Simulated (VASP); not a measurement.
# PIr2 (Fm-3m) in VASP: further runs, part 2 of 2

VASP 6.6.1. The steps go on from the part before.

### 3 Single point, r2SCAN (13.80 Å³/atom)

This run uses another cell than the first one, of 13.80 Å³/atom.

File POSCAR:

```
PIr2
1.0
    0.0000000000      2.7458262095      2.7458262095
    2.7458262095      0.0000000000      2.7458262095
    2.7458262095      2.7458262095      0.0000000000
P Ir
1 2
Direct
    0.0000000000      0.0000000000      0.0000000000
    0.2500000000      0.2500000000      0.2500000000
    0.7500000000      0.7500000000      0.7500000000
```

File INCAR.step1:

```
SYSTEM = PIr2
ALGO = Normal
EDIFF = 1E-4
ENCUT = 520
GGA = PE
ISMEAR = 0
LASPH = .TRUE.
LCHARG = .FALSE.
LREAL = .FALSE.
LWAVE = .TRUE.
NBANDS = 18
NELM = 100
PREC = Accurate
SIGMA = 0.1
```

File INCAR.step2:

```
SYSTEM = PIr2
ALGO = Normal
EDIFF = 1E-6
ENCUT = 520
ISIF = 2
ISMEAR = 0
ISTART = 1
LASPH = .TRUE.
LCHARG = .FALSE.
LMIXTAU = .TRUE.
LREAL = .FALSE.
LWAVE = .FALSE.
METAGGA = R2SCAN
NBANDS = 18
NELM = 100
PREC = Accurate
SIGMA = 0.1
```

File KPOINTS:

```
k-points
0
G
  14 14 14
  0 0 0
```

Potentials or basis: VASP PAW PBE potentials, release 64 (P, Ir).

The run is started by

```bash
$ cat potpaw_PBE.64/P/POTCAR potpaw_PBE.64/Ir/POTCAR > POTCAR
$ cp INCAR.step1 INCAR
$ mpirun -np 1 vasp_std > vasp.out
$ cp INCAR.step2 INCAR
$ mpirun -np 1 vasp_std > vasp.out
```

OUTCAR:

```text
SYSTEM = PIr2
   EDIFF = 1E-6
   ENCUT = 520
   ISIF = 2
   ISMEAR = 0
   ISTART = 1
   LASPH = .TRUE.
   LREAL = .FALSE.
   METAGGA = R2SCAN
   NELM = 100
   PREC = Accurate

 ion  position               nearest neighbor table
   1  0.000  0.000  0.000-   3 2.38   3 2.38   3 2.38   2 2.38   2 2.38   2 2.38   3 2.38   2 2.38

   2  0.250  0.250  0.250-   1 2.38   1 2.38   1 2.38   1 2.38   3 2.75   3 2.75   3 2.75   3 2.75
                             3 2.75   3 2.75
   3  0.750  0.750  0.750-   1 2.38   1 2.38   1 2.38   1 2.38   2 2.75   2 2.75   2 2.75   2 2.75
                             2 2.75   2 2.75

  LATTYP: Found a face centered cubic cell.
 ALAT       =     5.4916524190

  Lattice vectors:

 A1 = (   0.0000000000,   2.7458262095,   2.7458262095)
 A2 = (   2.7458262095,   0.0000000000,   2.7458262095)
 A3 = (   2.7458262095,   2.7458262095,   0.0000000000)

Analysis of symmetry for initial positions (statically):
=====================================================================
 Subroutine PRICEL returns:
 Original cell was already a primitive cell.

[... 166 lines left out ...]
  ext. energy  EPLUGINS =         0.00000000
  ---------------------------------------------------
  free energy    TOTEN  =      -115.07778520 eV

  energy without entropy =     -115.07485104  energy(sigma->0) =     -115.07631812

 E-fermi :  10.2046     XC(G=0): -14.1771

 val. band max:       10.1989260554   @ k =   0.5000   0.3571   0.1429
 cond. band min:      10.2523091825   @ k =  -0.1429   0.0714   0.0000
 fundamental gap:      0.0533831271
 Fermi energy:        10.2045589342

 k-point     1 :       0.0000    0.0000    0.0000
  band No.  band energies     occupation
      1      -5.2144      2.00000
      2       1.9461      2.00000
      3       1.9461      2.00000
      4       1.9461      2.00000
      5       3.8125      2.00000
      6       3.8125      2.00000
[... 481 lines left out ...]
      5       4.3809      2.00000
      6       4.8329      2.00000
[... 10 lines left out ...]
     17      18.1613      0.00000
     18      18.1629      0.00000

 [... further k-points ...]
[... 5 lines left out ...]
  --------------------------------------------------------------------------------------
  -------------------------------------------------------------------------------------
  Total        3.0395418      3.0395418      3.0395418      0.0000000      0.0000000      0.0000000
  in kB      117.6168554    117.6168554    117.6168554      0.0000000      0.0000000      0.0000000
  external PRESSURE =     117.6168554 kB  Pullay stress =       0.0000000 kB

 VOLUME and BASIS-vectors are now :
 -----------------------------------------------------------------------------
  energy-cutoff  :      520.00
  volume of cell :       41.40
      direct lattice vectors                 reciprocal lattice vectors
     0.000000000  2.745826210  2.745826210    -0.182094554  0.182094554  0.182094554
     2.745826210  0.000000000  2.745826210     0.182094554 -0.182094554  0.182094554
     2.745826210  2.745826210  0.000000000     0.182094554  0.182094554 -0.182094554

 POSITION                                       TOTAL-FORCE (eV/Angst)
 -----------------------------------------------------------------------------------
      0.00000      0.00000      0.00000         0.000000     -0.000000      0.000000
      1.37291      1.37291      1.37291        -0.000000     -0.000000      0.000000
      4.11874      4.11874      4.11874         0.000000      0.000000     -0.000000
 -----------------------------------------------------------------------------------
    total drift:                               -0.000000      0.000000      0.000000

  FREE ENERGIE OF THE ION-ELECTRON SYSTEM (eV)
  ---------------------------------------------------
  free  energy   TOTEN  =      -115.0777851978 eV

  energy  without entropy=     -115.0748510443  energy(sigma->0) =     -115.07631812
```

OSZICAR.step1:

```text
N       E                     dE             d eps       ncg     rms          rms(c)
DAV:   1     0.192789015807E+03    0.19279E+03   -0.10318E+04  3744   0.120E+03
DAV:   2    -0.153204705851E+02   -0.20811E+03   -0.19647E+03  3746   0.342E+02
DAV:   3    -0.250444983369E+02   -0.97240E+01   -0.95058E+01  4798   0.781E+01
DAV:   4    -0.252501486158E+02   -0.20565E+00   -0.20506E+00  4614   0.111E+01
DAV:   5    -0.252539531131E+02   -0.38045E-02   -0.38034E-02  4714   0.147E+00    0.262E+01
DAV:   6    -0.242876924351E+02    0.96626E+00   -0.24348E+00  5012   0.178E+01    0.103E+01
DAV:   7    -0.242069802699E+02    0.80712E-01   -0.10822E-01  4004   0.249E+00    0.506E+00
DAV:   8    -0.241815330975E+02    0.25447E-01   -0.29309E-02  4218   0.952E-01    0.763E-01
DAV:   9    -0.241809213928E+02    0.61170E-03   -0.20980E-03  4226   0.376E-01    0.389E-01
DAV:  10    -0.241809216855E+02   -0.29275E-06   -0.45317E-04  4212   0.188E-01
   1 F= -.24180922E+02 E0= -.24179337E+02  d E =-.316863E-02
```

Run time: 2.5 min. Hardware: 1 thread of AMD EPYC 9R45 (Zen 5), shared host; peak memory 0.19 GiB.

Results:

```yaml
Free_energy: -115.0778 eV
Pressure: 11.8 GPa
Band_gap_on_the_k_mesh: zero (an odd number of electrons rules out a gap without spin polarisation)
```

Levels at points of the mesh, in eV from the Fermi level:
```tsv
k point	band 9	band 10	band 11	band 12	band 13	band 14	band 15	band 16
(0.00, 0.00, 0.00)	-0.67	0.90	1.81	1.81	4.79	4.79	4.79	5.28
(0.50, 0.00, 0.00)	-3.09	-2.80	-2.80	-2.71	4.32	4.75	4.75	8.69
(0.50, 0.50, 0.00)	-2.73	-0.96	-0.96	-0.15	1.65	1.94	5.93	7.18
```

Caveat: the cell stands under pressure; the PAW data sets were made with another functional, which shifts forces and pressure a little; spin-orbit coupling is left out, which moves the levels of the heavy elements.

The gap in the log of VASP goes by the Fermi energy; the results here count the filled bands.